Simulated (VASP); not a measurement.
# SnAs (Fm-3m) in VASP: single point with PBEsol

Aim: the single point of SnAs with PBEsol.

Everything below comes from runs of VASP 6.6.1. Logs are shortened: lines on timing, memory, paths and dates and some standing lists are left out, and cuts for length are marked.

## 1. The cell of the first run

It takes space group Fm-3m (No. 225, cubic). The conventional cell has a = 5.681 Å, b = 5.681 Å, c = 5.681 Å, α = 90.00°, β = 90.00°, γ = 90.00°. Sn (site symmetry m-3m) has 6 As at 2.84 Å within 3.7 Å. Within 3.7 Å of As (site symmetry m-3m) lie 6 Sn at 2.84 Å.

## 2. Single point, PBEsol

Input file INCAR:

```
ALGO = Normal
EDIFF = 1E-6
ENCUT = 500
GGA = PS
GGA_COMPAT = F
ISIF = 2
ISMEAR = -1
LASPH = T
LCHARG = F
LREAL = F
LWAVE = F
NBANDS = 16
NELM = 120
PREC = Accurate
SIGMA = 0.1
```

Input file KPOINTS:

```
k-points
0
Gamma
  8 8 8
```

Input file POSCAR:

```
SnAs
1.0
    0.0000000000      2.8405000000      2.8405000000
    2.8405000000      0.0000000000      2.8405000000
    2.8405000000      2.8405000000      0.0000000000
Sn As
1 1
Direct
    0.0000000000      0.0000000000      0.0000000000
    0.5000000000      0.5000000000      0.5000000000
```

Potentials or basis: VASP PAW PBE potentials, release 64 (Sn_d, As).

Launch:

```sh
cat potpaw_PBE.64/Sn_d/POTCAR potpaw_PBE.64/As/POTCAR > POTCAR
mpirun -np 1 vasp_std > vasp.out
```

OUTCAR:

```text
EDIFF = 1E-6
   ENCUT = 500
   GGA = PS
   ISIF = 2
   ISMEAR = -1
   LASPH = T
   LREAL = F
   NELM = 120
   PREC = Accurate

 ion  position               nearest neighbor table
   1  0.000  0.000  0.000-   2 2.84   2 2.84   2 2.84   2 2.84   2 2.84   2 2.84
   2  0.500  0.500  0.500-   1 2.84   1 2.84   1 2.84   1 2.84   1 2.84   1 2.84

  LATTYP: Found a face centered cubic cell.
 ALAT       =     5.6810000000

  Lattice vectors:

 A1 = (   0.0000000000,   2.8405000000,   2.8405000000)
 A2 = (   2.8405000000,   0.0000000000,   2.8405000000)
 A3 = (   2.8405000000,   2.8405000000,   0.0000000000)

Analysis of symmetry for initial positions (statically):
=====================================================================
 Subroutine PRICEL returns:
 Original cell was already a primitive cell.

 Routine SETGRP: Setting up the symmetry group for a
 face centered cubic supercell.

 Subroutine GETGRP returns: Found 48 space group operations
 (whereof 48 operations were pure point group operations)
 out of a pool of 48 trial point group operations.

The static configuration has the point symmetry O_h .

Analysis of symmetry for dynamics (positions and initial velocities):
=====================================================================
 Subroutine PRICEL returns:
 Original cell was already a primitive cell.

 Routine SETGRP: Setting up the symmetry group for a
 face centered cubic supercell.

 Subroutine GETGRP returns: Found 48 space group operations
 (whereof 48 operations were pure point group operations)
 out of a pool of 48 trial point group operations.

The dynamic configuration has the point symmetry O_h .

 Subroutine INISYM returns: Found 48 space group operations
 (whereof 48 operations are pure point group operations),
 and found     1 'primitive' translations

----------------------------------------------------------------------------------------

                                     Primitive cell

  volume of cell :      45.8368

  direct lattice vectors                    reciprocal lattice vectors
     0.000000000  2.840500000  2.840500000    -0.176025348  0.176025348  0.176025348
     2.840500000  0.000000000  2.840500000     0.176025348 -0.176025348  0.176025348
     2.840500000  2.840500000  0.000000000     0.176025348  0.176025348 -0.176025348

[... 79 lines left out ...]
   LSORBIT =      F    spin-orbit coupling
   LASPH  =      T    aspherical Exc in radial PAW
   ENCUT  =  500.0 eV  36.75 Ry    6.06 a.u.   7.32  7.32  7.32*2*pi/ulx,y,z
   NELM   =    120;   NELMIN=  2; NELMDL= -5     # of ELM steps
   EDIFF  = 0.1E-05   stopping-criterion for ELM
   LREAL  =      F    real-space projection
   EDIFFG = 0.1E-04   stopping-criterion for IOM
   NSW    =      0    number of steps for IOM
   IBRION =     -1    ionic relax: 0-MD 1-quasi-New 2-CG
   NFREE  =      0    steps in history (QN), initial steepest desc. (CG)
   ISIF   =      2    stress and relaxation
   ISYM   =      2    0-nonsym 1-usesym 2-fastsym
   POTIM  = 0.5000    time-step for ionic-motion
   TEBEG  =    0.0;   TEEND  =   0.0 temperature during run
   PSTRESS=    0.0 pullay stress
   NELECT =      19.0000    total number of electrons
   NUPDOWN=      -1.0000    fix difference up-down
   EMIN   =  10.00;   EMAX   =-10.00  energy-range for DOS
   EFERMI =   0.00;   METHOD = LEGACY
   ISMEAR =    -1;   SIGMA  =   0.10  broadening in eV -4-tet -1-fermi 0-gaus
   EFERMI_NEDOS =   21; number of points for ismear=-14 and -15
   IALGO  =     38    algorithm
   IMIX   =      4    mixing-type and parameters
     AMIX     =   0.40;   BMIX     =  1.00
     AMIX_MAG =   1.60;   BMIX_MAG =  1.00
  volume/ion in A,a.u.               =      22.92       154.66
  Fermi-wavevector in a.u.,A,eV,Ry     =   1.220641  2.306677 20.272193  1.489964
  Thomas-Fermi vector in A             =   2.355851
   LORBIT       =      0    0 simple, 1 ext, 2 COOP (PROOUT), +10 PAW based schemes
   GGA     = PS    functional components
   LHFCALC =     F    Hartree Fock is set to
   AEXX    =    0.0000 exact exchange contribution
   IVDW    =     0    specifies the selected vdW correction
   LEPSILON=     F    determine dielectric tensor
   LRPA    =     F    only Hartree local field effects (RPA)
 non-spin polarized calculation
  energy-cutoff  :      500.00
  volume of cell :       45.84
 maximum number of plane-waves:      1211
 NGX is ok and might be reduce to    30
   NGX = 15   NGY = 15   NGZ = 15

 number of electron      18.9999997 magnetization

 Free energy of the ion-electron system (eV)
  ---------------------------------------------------
  ext. energy  EPLUGINS =         0.00000000
  ---------------------------------------------------
  free energy    TOTEN  =        -9.51890336 eV

  energy without entropy =       -9.48733609  energy(sigma->0) =       -9.50311973

 E-fermi :   7.1175     XC(G=0): -10.5646

 val. band max:        7.1053127028   @ k =   0.1250   0.0000   0.0000
 cond. band min:       7.4267590399   @ k =   0.5000   0.2500   0.1250
 fundamental gap:      0.3214463371
 Fermi energy:         7.1175306241

 k-point     1 :       0.0000    0.0000    0.0000
  band No.  band energies     occupation
      1     -14.2849      2.00000
      2     -14.2849      2.00000
      3     -14.2730      2.00000
      4     -14.2730      2.00000
      5     -14.2730      2.00000
      6      -6.1801      2.00000
[... 433 lines left out ...]
      3     -14.2644      2.00000
      4     -14.2558      2.00000
      5     -14.2447      2.00000
      6      -3.6582      2.00000
[... 8 lines left out ...]
     15      15.5576      0.00000
     16      19.0723      0.00000

 [... further k-points ...]

------------------------ aborting loop because EDIFF is reached ----------------------------------------

  FORCE on cell =-STRESS in cart. coord.  units (eV):
  Direction    XX          YY          ZZ          XY          YZ          ZX
  --------------------------------------------------------------------------------------
  -------------------------------------------------------------------------------------
  Total        0.4316515      0.4316515      0.4316515      0.0000000      0.0000000     -0.0000000
  in kB       15.0879226     15.0879226     15.0879226      0.0000000      0.0000000     -0.0000000
  external PRESSURE =      15.0879226 kB  Pullay stress =       0.0000000 kB

 VOLUME and BASIS-vectors are now :
 -----------------------------------------------------------------------------
  energy-cutoff  :      500.00
  volume of cell :       45.84
      direct lattice vectors                 reciprocal lattice vectors
     0.000000000  2.840500000  2.840500000    -0.176025348  0.176025348  0.176025348
     2.840500000  0.000000000  2.840500000     0.176025348 -0.176025348  0.176025348
     2.840500000  2.840500000  0.000000000     0.176025348  0.176025348 -0.176025348

 POSITION                                       TOTAL-FORCE (eV/Angst)
 -----------------------------------------------------------------------------------
      0.00000      0.00000      0.00000         0.000000      0.000000      0.000000
      2.84050      2.84050      2.84050         0.000000      0.000000      0.000000
 -----------------------------------------------------------------------------------
    total drift:                               -0.000000      0.000000      0.000000

  FREE ENERGIE OF THE ION-ELECTRON SYSTEM (eV)
  ---------------------------------------------------
  free  energy   TOTEN  =        -9.5189033628 eV

  energy  without entropy=       -9.4873360939  energy(sigma->0) =       -9.50311973
```

stdout:

```text
POSCAR found type information on POSCAR SnAs
 POSCAR found :  2 types and       2 ions
 scaLAPACK will be used
 -----------------------------------------------------------------------------
|                                                                             |
|                                                                             |
|     You enforced a specific xc type in the INCAR file but a different       |
|     I HOPE YOU KNOW WHAT YOU ARE DOING!                                     |
|                                                                             |
 -----------------------------------------------------------------------------

 LDA part: xc-table for (Slater+PW92), standard interpolation
 POSCAR, INCAR and KPOINTS ok, starting setup
 FFT: planning ... GRIDC
 FFT: planning ... GRID_SOFT
 FFT: planning ... GRID
 WAVECAR not read
 entering main loop
```

Run time: 38 s. Hardware: 1 thread of AMD EPYC 7R13, shared host; peak memory 0.14 GiB.

Results:

| Item | Value |
| --- | --- |
| Free energy | -9.5189 eV |
| Pressure | 1.5 GPa |
| Band gap on the k mesh | zero (an odd number of electrons rules out a gap without spin polarisation) |

Caveat: the PAW data sets were made with another functional, which shifts forces and pressure a little; spin-orbit coupling is left out, which moves the levels of the heavy elements.
